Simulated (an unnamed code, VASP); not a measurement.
# Cross-check of HfS2 between VASP and the unnamed code, part 2 of 2

Wanted: the spread between two codes on one cell, functional and k mesh. The cell is taken from a series of runs on this material, whose earlier steps may have relaxed, scaled, displaced or heated it; both programs get it as it stands.

VASP 6.6.1 and the unnamed code.

So far: The structure; VASP: zone-centre phonons, LDA.

## 3. The unnamed code: zone-centre phonons, LDA

Level of this step: the unnamed code beside VASP: Kohn-Sham DFT, plane waves, LDA (unnamed code).

The unnamed code runs on its default PAW (the set named soft_2) files.

The same cell, functional (in two slightly different forms) and mesh now go to the unnamed code, which takes its cutoff from its data sets.

The input, input.yaml:

```yaml
crystal:
  lattice:
    - [3.5567608272, 0.0, 0.0]
    - [-1.7783804136, 3.0802452316, 0.0]
    - [0.0, 0.0, 5.6801538521]
  atoms:
    - { symbol: Hf, position: [0.0, 0.0, 0.0] }
    - { symbol: S, position: [0.6666666667, 0.3333333333, 0.7454880474] }
    - { symbol: S, position: [0.3333333333, 0.6666666667, 0.2545119526] }
kpoints:
  mp_grid: { grid: [9, 9, 4] }
hamiltonian:
  xc: lda
scf:
  occupations: { method: fixed }
output:
  eigenvalues: true
phonons:
  method: dfpt
```

Launch:

```bash
$ dft run input.yaml --threads 4 --pin off --max-ram 16384MiB --backend cpu --events-out ev --progress --plain --runs-dir out
```

Numbers of over 12 decimals in the logs are rounded to 6 here.

The program printed:

```text
Engine: dft, aarch64-unknown-linux-gnu
Pseudopotentials: kind: paw
Pseudopotential: Hf, paw, valence charge 26, recommended cutoff 420 eV (normal), Hf.paw
Pseudopotential: S, paw, valence charge 6, recommended cutoff 420 eV (normal), S.paw
Functional definition: SPW92
  exchange = slater_x
  correlation = pw_c
Crystal: 3 atoms, lattice volume = 62.230 Å³
Basis set: ecut = 420 eV, 1213 PW (Γ), exchange–correlation on 48×48×80 points (8 copies of the dense FFT grid, shifted against one another)
Bands: 23, of which v1, the nominal top of the filled ones, is band 19 counted from 1 (18 counted from 0)
Symmetry: 12 space group operations
k-points: 95 of 324 (irreducible under 2 space group operations, time reversal used)
Non-local potential: Hf, projectors of the file, l = 0: 3, l = 1: 2, l = 2: 2, l = 3: 3
Non-local potential: S, projectors of the file, l = 0: 2, l = 1: 2, l = 2: 2
PAW form: soft (Blöchl's): semilocal exchange-correlation on the pseudo side does not see the compensation charge
PAW frozen core: Hf, regenerated for the run's functional, and the local potential with it (the file was generated under x = pbe(κ = 0.804, μ = 0.219515), c = pbe(β = 0.066725))
PAW frozen core: S, regenerated for the run's functional, and the local potential with it (the file was generated under x = pbe(κ = 0.804, μ = 0.219515), c = pbe(β = 0.066725))
PAW one-centre angular grid: Hf, 590 points (default); XC on 64 Gauss nodes
PAW one-centre angular grid: S, 110 points (default); XC on 64 Gauss nodes
Initial density: superposition of atomic densities (neutral atoms: chi_scale 0, normalization atom), corrected by the library's trained network
Initial wavefunctions: pseudopotential atomic-orbital guess
Functional: x = slater, c = lda
SCF iter   1: F=—  HF=-17220.692505 eV  |F-HF|=—  |Δ(HF+E_count)|=         —  Δρ=7.08e-3  dr2=4.93e-2  ethr=1.77e-3  ⟨swp⟩=4.9  Hψ=8239  notcnv=0  defer=184
preconditioner: auto → Resta (q_TF=auto, 2.513 Å⁻¹)  ε∞=5.8  [insulator: Δε(μ)=0.514 eV  Ē_g=11.725 eV  n_scr=22 (ndim 8)  ℏωp=25.8 eV  f_vac=0.032  ε∞_Penn≈5.8]
SCF iter   2: F=—  HF=-17220.683127 eV  |F-HF|=—  |Δ(HF+E_count)|=   9.38e-3  Δρ=3.11e-3  dr2=3.84e-3  ethr=1.30e-4  ⟨swp⟩=2.2  Hψ=3242  notcnv=0  defer=187
SCF iter   3: F=—  HF=-17220.682233 eV  |F-HF|=—  |Δ(HF+E_count)|=   8.94e-4  Δρ=1.32e-3  dr2=7.88e-4  ethr=1.01e-5  ⟨swp⟩=2.0  Hψ=3754  notcnv=0  defer=187
SCF iter   4: F=—  HF=-17220.682006 eV  |F-HF|=—  |Δ(HF+E_count)|=   2.27e-4  Δρ=5.72e-4  dr2=1.94e-4  ethr=2.07e-6  ⟨swp⟩=2.0  Hψ=3770  notcnv=0  defer=187
SCF iter   5: F=—  HF=-17220.681984 eV  |F-HF|=—  |Δ(HF+E_count)|=   2.22e-5  Δρ=1.11e-4  dr2=1.43e-5  ethr=5.10e-7  ⟨swp⟩=2.0  Hψ=3603  notcnv=0  defer=2
SCF iter   6: F=—  HF=-17220.681981 eV  |F-HF|=—  |Δ(HF+E_count)|=   2.41e-6  Δρ=2.63e-5  dr2=6.61e-7  ethr=3.77e-8  ⟨swp⟩=2.0  Hψ=2750  notcnv=0
SCF iter   7: F=—  HF=-17220.681982 eV  |F-HF|=—  |Δ(HF+E_count)|=   1.23e-6  Δρ=6.19e-6  dr2=3.40e-8  ethr=1.74e-9  ⟨swp⟩=2.0  Hψ=2759  notcnv=0
SCF iter   8: F=—  HF=-17220.681982 eV  |F-HF|=—  |Δ(HF+E_count)|=   4.07e-9  Δρ=1.79e-6  dr2=2.26e-9  ethr=8.96e-11  ⟨swp⟩=2.0  Hψ=3423  notcnv=0
SCF iter   9: F=—  HF=-17220.681982 eV  |F-HF|=—  |Δ(HF+E_count)|=  3.93e-10  Δρ=4.49e-7  dr2=1.74e-10  ethr=5.95e-12  ⟨swp⟩=2.0  Hψ=3910  notcnv=0
SCF iter  10: F=-17220.681982 eV  HF=-17220.681982 eV  |F-HF|=7.28e-12  |Δ(HF+E_count)|=  4.37e-11  Δρ=9.93e-8  dr2=1.11e-11  ethr=1.00e-12  ⟨swp⟩=6.5  Hψ=11430  notcnv=0
SCF 1 converged in 10 iterations: F = -17220.681982 eV  dr2 = 1.11e-11
  greatest PAW one-centre occupation: 0.998 electrons in one spin orbital (limit 2), on the Hf atom at site 0 (counted from 0), in its partial waves of l = 3
DFPT response loops at Γ: preconditioner auto → Resta (q_TF=auto, 2.513 Å⁻¹)  ε∞=9.9 (no band partly filled); β = 1.00, the filter's whole step (`scf.mixing.beta` (0.50) is not read by the response loops at its default; to damp them type it under 1.00, their step now; it binds the ground state too); Broyden in place of MSR1
SCF converged after 10 iterations
Free energy (F): -17220.681982 eV
Harris-Foulkes:  -17220.681982 eV  (|F-HF|=7.28e-12)
Internal energy: -17220.681982 eV  (E = F + TS)
E sigma→0 (E₀):  -17220.681982 eV
Fermi energy:    10.136920 eV
--- Per-component energies (eV) ---
  E_band       = -174.341576
  E_kinetic    = 638.351446
  E_local      = -7918.030075  (includes V_loc(G=0)·N_el)
  E_nonlocal   = -1173.060787
  E_hartree    = 3658.343509
  E_xc         = -490.759752
  E_vxc        = -442.948925  (∫ρ·V_xc dr)
  E_paw        = -7823.081549  (= ΣΔE_a)
  E_vpaw       = 1404.659920  (= ΣTr[D̂ρ^β])
  E_aug_tail   = 0.000002  (compensation charges beyond the density's cutoff)
  E_ewald      = -4115.208414
  E_core_change = 2.763638  (= ΣΔE_core)
  E_smearing   = -0.000000  (= −TS)
  E_closure    = 0.000000  (closes the sum)
  Σ components = -17220.681982   (vs F -17220.681982, Δ=0.00e0)
--- Band table (eV; the first three rows and the last of 95) ---
  k-point 0: bands = [... 15 lower, 7.0616, 9.9657, 9.9657, 10.1369, 11.7953, 11.7953, 12.3293, 15.2526]
  k-point 1: bands = [... 15 lower, 7.0918, 9.0298, 9.8586, 9.8586, 11.7620, 11.7620, 12.6200, 15.5547]
  k-point 2: bands = [... 15 lower, 7.1234, 7.7686, 9.7550, 9.7550, 11.7281, 11.7281, 12.7250, 15.8998]
  k-point 94: bands = [... 15 lower, 7.3702, 7.5417, 7.9080, 8.7322, 12.3263, 12.4012, 14.0789, 15.2897]
--- Phonons (Γ-DFPT): 4 representative perturbations + reference, on 95 of 324 k-points (Σ response iterations 15) ---
  k mesh reduced under 2 symmetry operations, with k and −k counted as one. Each operation leaves every solved perturbation unchanged. A smaller set is not used because it would not reduce the number of displacements times k-points to solve
  ASR residual: 7.583e-5 → 0.000e0 eV/Å²; symmetrization residual: 4.878e-5 eV/Å²
  ASR residual per site (eV/Å²): 7.58e-5 4.05e-5 4.05e-5
  Γ frequencies (cm⁻¹): 0.00 0.00 0.00 152.15 152.15 263.32 263.32 306.30 332.72
  non-analytic LO–TO correction: not included (Born effective charges unavailable; polar crystals: no LO–TO splitting at Γ)
```

Elapsed: 16 s, on 4 threads of Arm Neoverse V1, shared host; peak memory 0.69 GiB.

The column dr2 measures how far the density is from self-consistency, as an energy; F and HF (Harris–Foulkes) agree once it is small.

## 4. Comparison

Known differences besides the potentials themselves: the two LDA forms differ slightly; fixed occupations in the unnamed code, narrow Gaussian smearing in VASP; the data sets hold 38 valence electrons in the unnamed code (on its default PAW (the set named soft_2) files) and 22 in VASP; the cutoff is 420 eV in the unnamed code and 500 eV in VASP; VASP's log shows a relativistic correction to its local exchange, the unnamed code's none. Total energies have different zeros and are not compared.

Both answers:

| quantity | unnamed code | VASP | difference |
| --- | --- | --- | --- |
| optical mode 1 to 2 (cm⁻¹) | 152.2 | 152.1 | +0.02 % |
| optical mode 3 to 4 (cm⁻¹) | 263.3 | 263.2 | +0.04 % |
| optical mode 5 (cm⁻¹) | 306.3 | 307.4 | -0.37 % |
| optical mode 6 (cm⁻¹) | 332.7 | 333.6 | -0.25 % |

Modes are paired by rising frequency, not by their patterns, so a pair may set unlike modes beside each other; they are those without the splitting of longitudinal modes.

## 5. The unnamed code: zone-centre phonons, PBE

Second derivatives magnify differences that forces hide, and they need a tight electronic threshold. The cell compared in this pair holds 79.23 Å³, against 62.23 Å³ for the pair before.

The cell is taken from a series of runs on this material, whose earlier steps may have relaxed, scaled, displaced or heated it; both programs get it as it stands.

input.yaml, the sections that differ from step 3:

```yaml
crystal:
  lattice:
    - [3.6519971919, 0.0, 0.0]
    - [-1.8259985959, 3.1627223427, 0.0]
    - [0.0, 0.0, 6.8592513787]
  atoms:
    - { symbol: Hf, position: [0.0, 0.0, 0.0] }
    - { symbol: S, position: [0.6666666667, 0.3333333333, 0.7891327756] }
    - { symbol: S, position: [0.3333333333, 0.6666666667, 0.2108672244] }
hamiltonian:
  xc: pbe
# kpoints, scf, output, phonons: as in step 3
```

The program printed:

```text
[...]
Crystal: 3 atoms, lattice volume = 79.226 Å³
Basis set: ecut = 420 eV, 1511 PW (Γ), exchange–correlation on 50×50×96 points (8 copies of the dense FFT grid, shifted against one another)
Bands: 23, of which v1, the nominal top of the filled ones, is band 19 counted from 1 (18 counted from 0)
Symmetry: 12 space group operations
k-points: 95 of 324 (irreducible under 2 space group operations, time reversal used)
[...]
k-point 2: bands = [... 15 lower, 3.9542, 5.3902, 6.5406, 6.5406, 8.6208, 8.6208, 9.4772, 12.2896]
  k-point 94: bands = [... 15 lower, 4.0888, 4.4543, 4.5658, 5.5992, 9.1404, 9.3887, 10.6909, 11.8343]
[...]
ASR residual: 6.406e-5 → 0.000e0 eV/Å²; symmetrization residual: 3.678e-5 eV/Å²
  ASR residual per site (eV/Å²): 6.41e-5 3.48e-5 3.48e-5
  Γ frequencies (cm⁻¹): 0.00 0.00 0.00 141.12 141.12 249.89 249.89 301.58 314.21
[...]
[key lines of the parts left out:]
SCF converged after 10 iterations
Free energy (F): -17530.212393 eV
Fermi energy:    6.557335 eV
```

Elapsed: 24 s, on 4 threads of Arm Neoverse V1, shared host; peak memory 0.81 GiB.

## 6. VASP: zone-centre phonons, PBE

The same cell, functional and mesh now go to VASP, with its own data sets.

The input, INCAR:

```
SYSTEM = HfS2
PREC = Accurate
ENCUT = 500
EDIFF = 1E-08
NELM = 120
ISMEAR = 0
SIGMA = 0.01
LREAL = .FALSE.
ALGO = Normal
GGA = PE
NBANDS = 17
LASPH = .TRUE.
LORBIT = 11
LWAVE = .FALSE.
LCHARG = .FALSE.
ISIF = 2
IBRION = 8
GGA_COMPAT = .FALSE.
EFERMI = MIDGAP
KPAR = 2
```

The input, POSCAR:

```
HfS2
1.0
    3.6519971919      0.0000000000      0.0000000000
   -1.8259985959      3.1627223427      0.0000000000
    0.0000000000      0.0000000000      6.8592513787
Hf S
1 2
Direct
    0.0000000000      0.0000000000      0.0000000000
    0.6666666667      0.3333333333      0.7891327756
    0.3333333333      0.6666666667      0.2108672244
```

The input, KPOINTS:

```
Automatic mesh
0
Gamma
9 9 4
0 0 0
```

The projector-augmented-wave data sets are Hf_pv and S (PBE family, release 64).

Launch:

```bash
$ mpirun -np 2 vasp_std
```

The program printed:

```text
[banner, memory and clock lines left out]
running    2 mpi-ranks, on    1 nodes
[...]
LDA part: xc-table for (Slater+PW92), standard interpolation
 POSCAR, INCAR and KPOINTS ok, starting setup
[...]
entering main loop
       N       E                     dE             d eps       ncg     rms          rms(c)
DAV:   1     0.941011115622E+02    0.94101E+02   -0.10633E+04  1486   0.109E+03
DAV:   2    -0.186361100066E+02   -0.11274E+03   -0.10963E+03  1908   0.233E+02
DAV:   3    -0.247359437127E+02   -0.60998E+01   -0.60796E+01  2024   0.484E+01
DAV:   4    -0.248220557906E+02   -0.86112E-01   -0.86054E-01  2010   0.643E+00
[...]
DAV:  16    -0.229310567102E+02   -0.43024E-07   -0.51766E-08  1705   0.136E-03    0.208E-03
DAV:  17    -0.229310566865E+02    0.23644E-07   -0.33675E-09  1475   0.306E-04    0.117E-03
DAV:  18    -0.229310566875E+02   -0.10200E-08   -0.15277E-09   946   0.234E-04
   1 F= -.22931057E+02 E0= -.22931057E+02  d E =0.000000E+00
 Linear response reoptimize wavefunctions to high precision
[...]
RMM:  12    -0.105824454622E+00   -0.83859E-07   -0.33371E-08 11501   0.115E-04    0.371E-05
RMM:  13    -0.105824480057E+00   -0.25435E-07    0.69062E-10 11921   0.105E-04    0.124E-05
RMM:  14    -0.105824479240E+00    0.81651E-09    0.38610E-08 11578   0.103E-04    0.113E-05
 first order change of Fermi-energy  -0.10737E+00
 force on displaced ion       2 direction 1 :  -4.498  -0.000  -0.001
 Linear response progress:
  Degree of freedom:   4/  4
       N       E                     dE             d eps       ncg     rms          rms(c)
RMM:   1    -0.129117711935E+00   -0.12912E+00    0.18772E-02  3601   0.189E+00
RMM:   2    -0.127697973787E+00    0.14197E-02   -0.24794E-03  2423   0.306E-01    0.551E-01
RMM:   3    -0.127842062814E+00   -0.14409E-03   -0.49339E-04  2479   0.943E-02    0.297E-01
RMM:   4    -0.128117590984E+00   -0.27553E-03   -0.17134E-04  2585   0.501E-02    0.633E-02
[...]
RMM:  18    -0.128079613284E+00   -0.82890E-10   -0.53998E-07  2349   0.128E-04    0.256E-07
RMM:  19    -0.128079612956E+00    0.32776E-09   -0.51131E-07  2333   0.128E-04    0.250E-07
RMM:  20    -0.128079613182E+00   -0.22590E-09   -0.48805E-07  2352   0.128E-04    0.239E-07
 first order change of Fermi-energy   0.91381E-01
 force on displaced ion       2 direction 3 :  -0.000  -0.000  -9.776
 Linear response finished
```

Parts of OUTCAR (step 6):

```text
  Total       -0.2690608     -0.2690608     -0.2124211     -0.0000000      0.0000000     -0.0000000
  in kB       -5.4411768     -5.4411768     -4.2957594     -0.0000000      0.0000000     -0.0000000
  external PRESSURE =      -5.0593710 kB  Pullay stress =       0.0000000 kB

 POSITION                                       TOTAL-FORCE (eV/Angst)
 -----------------------------------------------------------------------------------
      0.00000      0.00000      0.00000         0.000000      0.000000      0.000000
      1.82600      1.05424      5.41286        -0.000000      0.000000      0.065831
     -0.00000      2.10848      1.44639         0.000000     -0.000000     -0.065831
 -----------------------------------------------------------------------------------
    total drift:                               -0.000000      0.000000     -0.000000

[... 1 part as in an earlier step ...]

[... 1 further part left out ...]
```

## 7. Differences

What differs besides the data sets and the points named for the pairs above, as far as they apply: the data sets hold 38 valence electrons in the unnamed code (on its default PAW (the set named soft_2) files) and 22 in VASP. Total energies have different zeros and are not compared.

Both answers:

| quantity | unnamed code | VASP | difference |
| --- | --- | --- | --- |
| optical mode 1 to 2 (cm⁻¹) | 141.1 | 138.6 | +1.79 % |
| optical mode 3 to 4 (cm⁻¹) | 249.9 | 249.2 | +0.28 % |
| optical mode 5 (cm⁻¹) | 301.6 | 302.0 | -0.12 % |
| optical mode 6 (cm⁻¹) | 314.2 | 314.2 | -0.01 % |

Modes are paired by rising frequency, not by their patterns, so a pair may set unlike modes beside each other; they are those without the splitting of longitudinal modes.

## 8. What came out

```yaml
r_m_s_difference_of_the_optical_zone_centre_modes_each_program_s_sorted_by_frequency_zone_centre_phonons_lda: 0.58 cm⁻¹
r_m_s_difference_of_the_optical_zone_centre_modes_each_program_s_sorted_by_frequency_zone_centre_phonons_pbe: 1.5 cm⁻¹
difference_in_optical_mode_1_to_2_zone_centre_phonons_pbe: +1.8 %
```

The r.m.s. difference of the optical zone-centre modes, each program's sorted by frequency is 0.58 cm⁻¹ (zone-centre phonons, LDA). The data sets hold unlike numbers of valence electrons (38 in the unnamed code and 22 in VASP), so part of the differences may come from the potentials. Among the rows given in per cent, the largest difference of the zone-centre phonons, PBE pair is in optical mode 1 to 2, +1.8 %. How closely two codes agree says nothing of how well the functional describes the real material.

[Lines on the potential files, build, host, timing and source positions are cut from VASP's logs without a mark.]

[Logs are printed without paths, hosts, clocks, repeated set-up lines and the standing remarks that a program may print on its own settings, such as how far it seeks lower states.]

[Hosts, paths, dates, database ids (printed as entryN), source tags and the programs' standing remarks are cut or masked in the printed files.]

[VASP runs that did not converge can be left out without a line of their own.]
